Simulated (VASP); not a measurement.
# BaCa in VASP: a series of runs

The runs below take BaCa through single point, with LDA, PBEsol.

Program: VASP 6.6.1. These are calculated values, not measurements. Logs are shortened: lines on timing, memory, paths and dates and some standing lists are left out, and cuts for length are marked.

**1. The cell of the first run**

The structure is trigonal, space group R-3m (No. 166). Conventional cell: a = 3.840 Å, b = 3.840 Å, c = 14.017 Å, α = 90.00°, β = 90.00°, γ = 120.00°. Ba (site symmetry -3m) has 6 Ca at 3.22 Å and 6 Ba at 3.84 Å within 4.2 Å. Within 4.2 Å of Ca (site symmetry -3m) lie 6 Ba at 3.22 Å and 6 Ca at 3.84 Å.

**2. Single point, LDA**

INCAR

```
SYSTEM = BaCa
PREC = Accurate
ENCUT = 520
EDIFF = 1E-6
ISMEAR = -1
SIGMA = 0.05
LREAL = .False.
LASPH = .True.
NELM = 60
ALGO = Normal
ISIF = 2
LWAVE = .False.
LCHARG = .False.
NBANDS = 17
```

KPOINTS

```
regular mesh
0
Gamma
  7 7 7
  0 0 0
```

POSCAR

```
BaCa
1.0
    1.9201928500      1.1086238600      4.6722934100
   -1.9201928500      1.1086238600      4.6722934100
    0.0000000000     -2.2172477200      4.6722934100
Ba Ca
1 1
Direct
    0.0000000000      0.0000000000      0.0000000000
    0.5000000000      0.5000000000      0.5000000000
```

Potentials or basis: VASP PAW LDA potentials, release 64 (Ba_sv, Ca_sv).

On the command line:

```console
$ cat potpaw_LDA.64/Ba_sv/POTCAR potpaw_LDA.64/Ca_sv/POTCAR > POTCAR
$ mpirun -np 1 vasp_std > vasp.out
```

OUTCAR:

```text
SYSTEM = BaCa
   PREC = Accurate
   ENCUT = 520
   EDIFF = 1E-6
   ISMEAR = -1
   LREAL = .False.
   LASPH = .True.
   NELM = 60
   ISIF = 2

 ion  position               nearest neighbor table
   1  0.000  0.000  0.000-   2 3.22   2 3.22   2 3.22   2 3.22   2 3.22   2 3.22
   2  0.500  0.500  0.500-   1 3.22   1 3.22   1 3.22   1 3.22   1 3.22   1 3.22

  LATTYP: Found a trigonal (rhomboedric) cell.
 ALAT       =     5.1717031192
 COS(alpha) =     0.7242899988

  Lattice vectors:

 A1 = (   1.9201928500,   1.1086238600,   4.6722934100)
 A2 = (  -1.9201928500,   1.1086238600,   4.6722934100)
 A3 = (   0.0000000000,  -2.2172477200,   4.6722934100)

Analysis of symmetry for initial positions (statically):
=====================================================================
 Subroutine PRICEL returns:
 Original cell was already a primitive cell.

 Routine SETGRP: Setting up the symmetry group for a
 trigonal (rhombohedral) supercell.

 Subroutine GETGRP returns: Found 12 space group operations
 (whereof 12 operations were pure point group operations)
 out of a pool of 12 trial point group operations.

The static configuration has the point symmetry D_3d.

Analysis of symmetry for dynamics (positions and initial velocities):
=====================================================================
 Subroutine PRICEL returns:
 Original cell was already a primitive cell.

 Routine SETGRP: Setting up the symmetry group for a
 trigonal (rhombohedral) supercell.

 Subroutine GETGRP returns: Found 12 space group operations
 (whereof 12 operations were pure point group operations)
 out of a pool of 12 trial point group operations.

The dynamic configuration has the point symmetry D_3d.

 Subroutine INISYM returns: Found 12 space group operations
 (whereof 12 operations are pure point group operations),
 and found     1 'primitive' translations

----------------------------------------------------------------------------------------

                                     Primitive cell

  volume of cell :      59.6775

  direct lattice vectors                    reciprocal lattice vectors
     1.920192850  1.108623860  4.672293410     0.260390512  0.150336532  0.071342552
    -1.920192850  1.108623860  4.672293410    -0.260390512  0.150336532  0.071342552
     0.000000000 -2.217247720  4.672293410     0.000000000 -0.300673064  0.071342552

  length of vectors
     5.171703119  5.171703119  5.171703120     0.309021118  0.309021118  0.309021118

  position of ions in fractional coordinates (direct lattice)
     0.000000000  0.000000000  0.000000000
     0.500000000  0.500000000  0.500000000

  ion indices of the primitive-cell ions
   primitive index   ion index
                 1           1
                 2           2

----------------------------------------------------------------------------------------

 KPOINTS: regular mesh

Automatic generation of k-mesh.
 Grid dimensions read from file:
 generate k-points for:    7    7    7

 Generating k-lattice:

  Cartesian coordinates                     Fractional coordinates (reciprocal lattice)
     0.037198645  0.021476647  0.010191793     0.142857143 -0.000000000  0.000000000
    -0.037198645  0.021476647  0.010191793    -0.000000000  0.142857143  0.000000000
     0.000000000 -0.042953295  0.010191793     0.000000000  0.000000000  0.142857143

  Length of vectors
     0.044145874  0.044145874  0.044145874

  Shift w.r.t. Gamma in fractional coordinates (k-lattice)
     0.000000000  0.000000000  0.000000000

 Subroutine IBZKPT returns following result:
 ===========================================

 Found     44 irreducible k-points:

 Following reciprocal coordinates:
            Coordinates               Weight
  0.000000  0.000000  0.000000      1.000000
  0.142857  0.000000  0.000000      6.000000
  0.285714 -0.000000  0.000000      6.000000
  0.428571  0.000000  0.000000      6.000000
  0.142857  0.142857  0.000000      6.000000
  0.285714  0.142857 -0.000000     12.000000
[... 16 lines left out ...]
  0.285714  0.285714  0.142857      6.000000
  0.428571  0.285714  0.142857     12.000000
 [... further k-points ...]
   k-points           NKPTS =     44   k-points in BZ     NKDIM =     44   number of bands    NBANDS=     17
   number of dos      NEDOS =    301   number of ions     NIONS =      2
   total plane-waves  NPLWV =  64000
   dimension x,y,z NGX =    40 NGY =   40 NGZ =   40
   dimension x,y,z NGXF=    80 NGYF=   80 NGZF=   80
   ions per type =               1   1
   NGX,Y,Z   is equivalent  to a cutoff of  12.86, 12.86, 12.86 a.u.
   NGXF,Y,Z  is equivalent  to a cutoff of  25.72, 25.72, 25.72 a.u.
 SYSTEM =  BaCa
   PREC   = accura    normal or accurate (medium, high low for compatibility)
   ISTART =      0    job   : 0-new  1-cont  2-samecut
   ICHARG =      2    charge: 1-file 2-atom 10-const
   ISPIN  =      1    spin polarized calculation?
   LNONCOLLINEAR =      F non collinear calculations
   LSORBIT =      F    spin-orbit coupling
   LASPH  =      T    aspherical Exc in radial PAW
   ENCUT  =  520.0 eV  38.22 Ry    6.18 a.u.   9.62  9.62  9.62*2*pi/ulx,y,z
   NELM   =     60;   NELMIN=  2; NELMDL= -5     # of ELM steps
   EDIFF  = 0.1E-05   stopping-criterion for ELM
   LREAL  =      F    real-space projection
   EDIFFG = 0.1E-04   stopping-criterion for IOM
   NSW    =      0    number of steps for IOM
   IBRION =     -1    ionic relax: 0-MD 1-quasi-New 2-CG
   NFREE  =      0    steps in history (QN), initial steepest desc. (CG)
   ISIF   =      2    stress and relaxation
   ISYM   =      2    0-nonsym 1-usesym 2-fastsym
   POTIM  = 0.5000    time-step for ionic-motion
   TEBEG  =    0.0;   TEEND  =   0.0 temperature during run
   PSTRESS=    0.0 pullay stress
   NELECT =      20.0000    total number of electrons
   NUPDOWN=      -1.0000    fix difference up-down
   EMIN   =  10.00;   EMAX   =-10.00  energy-range for DOS
   EFERMI =   0.00;   METHOD = LEGACY
   ISMEAR =    -1;   SIGMA  =   0.05  broadening in eV -4-tet -1-fermi 0-gaus
   EFERMI_NEDOS =   21; number of points for ismear=-14 and -15
   IALGO  =     38    algorithm
   IMIX   =      4    mixing-type and parameters
     AMIX     =   0.40;   BMIX     =  1.00
     AMIX_MAG =   1.60;   BMIX_MAG =  1.00
  volume/ion in A,a.u.               =      29.84       201.36
  Fermi-wavevector in a.u.,A,eV,Ry     =   1.137142  2.148887 17.593583  1.293092
  Thomas-Fermi vector in A             =   2.273847
   LORBIT       =      0    0 simple, 1 ext, 2 COOP (PROOUT), +10 PAW based schemes
   GGA     = CA    functional components
   LHFCALC =     F    Hartree Fock is set to
   AEXX    =    0.0000 exact exchange contribution
   IVDW    =     0    specifies the selected vdW correction
   LEPSILON=     F    determine dielectric tensor
   LRPA    =     F    only Hartree local field effects (RPA)
 non-spin polarized calculation
  energy-cutoff  :      520.00
  volume of cell :       59.68
 maximum number of plane-waves:      1621
   NGX = 19   NGY = 19   NGZ = 19

 number of electron      20.0000000 magnetization

 Free energy of the ion-electron system (eV)
  ---------------------------------------------------
  ext. energy  EPLUGINS =         0.00000000
  ---------------------------------------------------
  free energy    TOTEN  =        -3.27865347 eV

  energy without entropy =       -3.25938495  energy(sigma->0) =       -3.26901921

 E-fermi :   4.1341     XC(G=0):  -9.8243

 val. band max:        4.0744939965   @ k =   0.4286   0.0000   0.0000
 cond. band min:       4.1402986428   @ k =  -0.4286   0.2857  -0.0000
 fundamental gap:      0.0658046464
 Fermi energy:         4.1340676217

 k-point     1 :       0.0000    0.0000    0.0000
  band No.  band energies     occupation
      1     -36.7420      2.00000
      2     -24.0083      2.00000
      3     -18.3020      2.00000
      4     -18.0031      2.00000
      5     -18.0031      2.00000
      6      -9.3886      2.00000
[... 9 lines left out ...]
     16       9.0318      0.00000
     17       9.6340      0.00000

 k-point     2 :       0.1429    0.0000    0.0000
  band No.  band energies     occupation
      1     -36.7390      2.00000
      2     -23.9793      2.00000
      3     -18.2904      2.00000
      4     -18.0273      2.00000
      5     -18.0099      2.00000
      6      -9.3926      2.00000
[... 9 lines left out ...]
     16       8.8234      0.00000
     17       9.2891      0.00000

 k-point     3 :       0.2857   -0.0000    0.0000
  band No.  band energies     occupation
      1     -36.7322      2.00000
      2     -23.9130      2.00000
      3     -18.2646      2.00000
      4     -18.0805      2.00000
      5     -18.0252      2.00000
      6      -9.5547      2.00000
[... 9 lines left out ...]
     16       7.8073      0.00000
     17       9.5997      0.00000

 k-point     4 :       0.4286    0.0000    0.0000
  band No.  band energies     occupation
      1     -36.7268      2.00000
      2     -23.8586      2.00000
      3     -18.2448      2.00000
      4     -18.1215      2.00000
      5     -18.0375      2.00000
      6     -10.0007      2.00000
[... 9 lines left out ...]
     16       7.3091      0.00000
     17       8.6698      0.00000
[... 343 lines left out ...]
      1     -36.7323      2.00000
      2     -23.9093      2.00000
      3     -18.2740      2.00000
      4     -18.0856      2.00000
      5     -18.0274      2.00000
      6      -9.5534      2.00000
[... 9 lines left out ...]
     16       8.3221      0.00000
     17       9.4441      0.00000

 k-point    23 :       0.2857    0.2857    0.1429
  band No.  band energies     occupation
      1     -36.7384      2.00000
      2     -23.9899      2.00000
      3     -18.2563      2.00000
      4     -18.0310      2.00000
      5     -18.0115      2.00000
      6      -9.5133      2.00000
[... 9 lines left out ...]
     16       8.3258      0.00000
     17       8.5627      0.00000

 k-point    24 :       0.4286    0.2857    0.1429
  band No.  band energies     occupation
      1     -36.7336      2.00000
      2     -23.9377      2.00000
      3     -18.2496      2.00000
      4     -18.0768      2.00000
      5     -18.0263      2.00000
      6      -9.4943      2.00000
[... 9 lines left out ...]
     16       7.9417      0.00000
     17       8.8551      0.00000

 [... further k-points ...]
[... 5 lines left out ...]
  --------------------------------------------------------------------------------------
  -------------------------------------------------------------------------------------
  Total        2.8253444      2.8253444      5.5802516      0.0000000     -0.0000000     -0.0000000
  in kB       75.8527872     75.8527873    149.8145302      0.0000000     -0.0000000     -0.0000000
  external PRESSURE =     100.5067016 kB  Pullay stress =       0.0000000 kB

 VOLUME and BASIS-vectors are now :
 -----------------------------------------------------------------------------
  energy-cutoff  :      520.00
  volume of cell :       59.68
      direct lattice vectors                 reciprocal lattice vectors
     1.920192850  1.108623860  4.672293410     0.260390512  0.150336532  0.071342552
    -1.920192850  1.108623860  4.672293410    -0.260390512  0.150336532  0.071342552
     0.000000000 -2.217247720  4.672293410     0.000000000 -0.300673064  0.071342552

 POSITION                                       TOTAL-FORCE (eV/Angst)
 -----------------------------------------------------------------------------------
      0.00000      0.00000      0.00000         0.000000      0.000000      0.000000
      0.00000      0.00000      7.00844         0.000000     -0.000000     -0.000000
 -----------------------------------------------------------------------------------
    total drift:                               -0.000000      0.000000     -0.000000

  FREE ENERGIE OF THE ION-ELECTRON SYSTEM (eV)
  ---------------------------------------------------
  free  energy   TOTEN  =        -3.2786534735 eV

  energy  without entropy=       -3.2593849457  energy(sigma->0) =       -3.26901921
```

It took 58 s on 1 thread of Intel Xeon 8259CL, shared host; peak memory 0.22 GiB.

Results:

```yaml
Free_energy: -3.2787 eV
Pressure: 10.1 GPa
Band_gap_on_the_k_mesh: zero (bands 10 and 11 overlap by 0.35 eV)
```

Stress tensor (GPa, compression positive):
```
 7.59  0.00  0.00
 0.00  7.59  0.00
 0.00  0.00 14.98
```

Levels at points of the mesh, in eV from the Fermi level:
```
           k point  band 7  band 8  band 9  band 10  band 11  band 12  band 13  band 14
(0.00, 0.00, 0.00)  -12.75  -12.75   -3.43    -1.43     0.84     0.84     1.15     1.15
```

Caveat: the cell stands under pressure; spin-orbit coupling is left out, which moves the levels of the heavy elements.

**3. Single point, LDA**

INCAR

```
PREC = Accurate
ENCUT = 520
EDIFF = 1E-7
ISMEAR = -1
SIGMA = 0.05
LREAL = F
LASPH = T
NELM = 80
ALGO = Normal
ISIF = 2
LWAVE = F
LCHARG = F
NBANDS = 17
```

KPOINTS

```
Automatic mesh
0
Gamma
  7 7 7
```

POSCAR is that of step 2.

Potentials or basis: VASP PAW LDA potentials, release 64 (Ba_sv, Ca_sv).

On the command line:

```console
$ cat potpaw_LDA.64/Ba_sv/POTCAR potpaw_LDA.64/Ca_sv/POTCAR > POTCAR
$ mpirun -np 1 vasp_std > vasp.out
```

It took 62 s on 1 thread of Intel Xeon 8259CL, shared host; peak memory 0.22 GiB.

Results (log left out):

* Free energy: -3.2787 eV
* Pressure: 10.1 GPa
* Band gap on the k mesh: zero (bands 10 and 11 overlap by 0.35 eV)

Stress tensor (GPa, compression positive):
```
 7.59  0.00  0.00
 0.00  7.59  0.00
 0.00  0.00 14.99
```

Levels at points of the mesh, in eV from the Fermi level:
| k point | band 8 | band 9 | band 10 | band 11 | band 12 | band 13 |
| --- | --- | --- | --- | --- | --- | --- |
| (0.00, 0.00, 0.00) | -12.75 | -3.43 | -1.43 | 0.84 | 0.84 | 1.15 |

Caveat: the cell stands under pressure; spin-orbit coupling is left out, which moves the levels of the heavy elements.

**4. Single point, PBEsol**

INCAR

```
SYSTEM = BaCa
ALGO = Fast
EDIFF = 1E-6
ENCUT = 520
GGA = PS
ISIF = 2
ISMEAR = 1
LASPH = .TRUE.
LCHARG = .FALSE.
LREAL = .FALSE.
LWAVE = .FALSE.
NBANDS = 17
NELM = 80
PREC = Accurate
SIGMA = 0.05
```

KPOINTS

```
k-points
0
G
  6 6 6
  0 0 0
```

POSCAR

```
BaCa
1.0
    1.9201928500      1.1086238600      4.6722934100
   -1.9201928500      1.1086238600      4.6722934100
    0.0000000000     -2.2172477200      4.6722934100
Ba Ca
1 1
Direct
    0.0056260000      0.0096680000     -0.0214590000
    0.5037340000      0.5006580000      0.4900200000
```

Potentials or basis: VASP PAW PBE potentials, release 64 (Ba_sv, Ca_sv).

On the command line:

```console
$ cat potpaw_PBE.64/Ba_sv/POTCAR potpaw_PBE.64/Ca_sv/POTCAR > POTCAR
$ mpirun -np 1 vasp_std > vasp.out
```

Run time: 7.7 min. Hardware: 1 thread of Intel Xeon 8259CL, shared host; peak memory 0.33 GiB.

It converged, with:

```
Free energy            : -2.8038 eV
Pressure               : 11.9 GPa
Largest force          : 0.020 eV/Å
Band gap on the k mesh : zero (bands 10 and 11 overlap by 0.41 eV)
```

Forces in eV/Å, atoms in the order of the input:
```
Ba   0.006 -0.016  0.010
Ca  -0.006  0.016 -0.010
```

Stress tensor (GPa, compression positive):
```
 9.56  0.00  0.01
 0.00  9.56  0.01
 0.01  0.01 16.62
```

Levels at points of the mesh, in eV from the Fermi level:
```
           k point  band 8  band 9  band 10  band 11  band 12  band 13
(0.00, 0.00, 0.00)  -12.70   -3.41    -1.38     0.94     0.94     1.24
(0.50, 0.00, 0.00)  -13.06   -1.17     0.04     0.32     2.05     2.40
(0.00, 0.50, 0.00)  -13.06   -1.16     0.04     0.32     2.05     2.41
(0.00, 0.00, 0.50)  -13.06   -1.16     0.04     0.32     2.04     2.42
(0.50, 0.50, 0.00)  -13.02   -1.83    -1.42     0.35     1.17     1.82
(0.50, 0.00, 0.50)  -13.02   -1.83    -1.42     0.35     1.17     1.82
(0.00, 0.50, 0.50)  -13.02   -1.83    -1.42     0.35     1.17     1.82
(0.50, 0.50, 0.50)  -12.74   -1.39    -1.04     2.24     2.27     2.49
```

Caveat: the cell stands under pressure; the PAW data sets were made with another functional, which shifts forces and pressure a little; spin-orbit coupling is left out, which moves the levels of the heavy elements.

(Continued in part 2 of 2.)
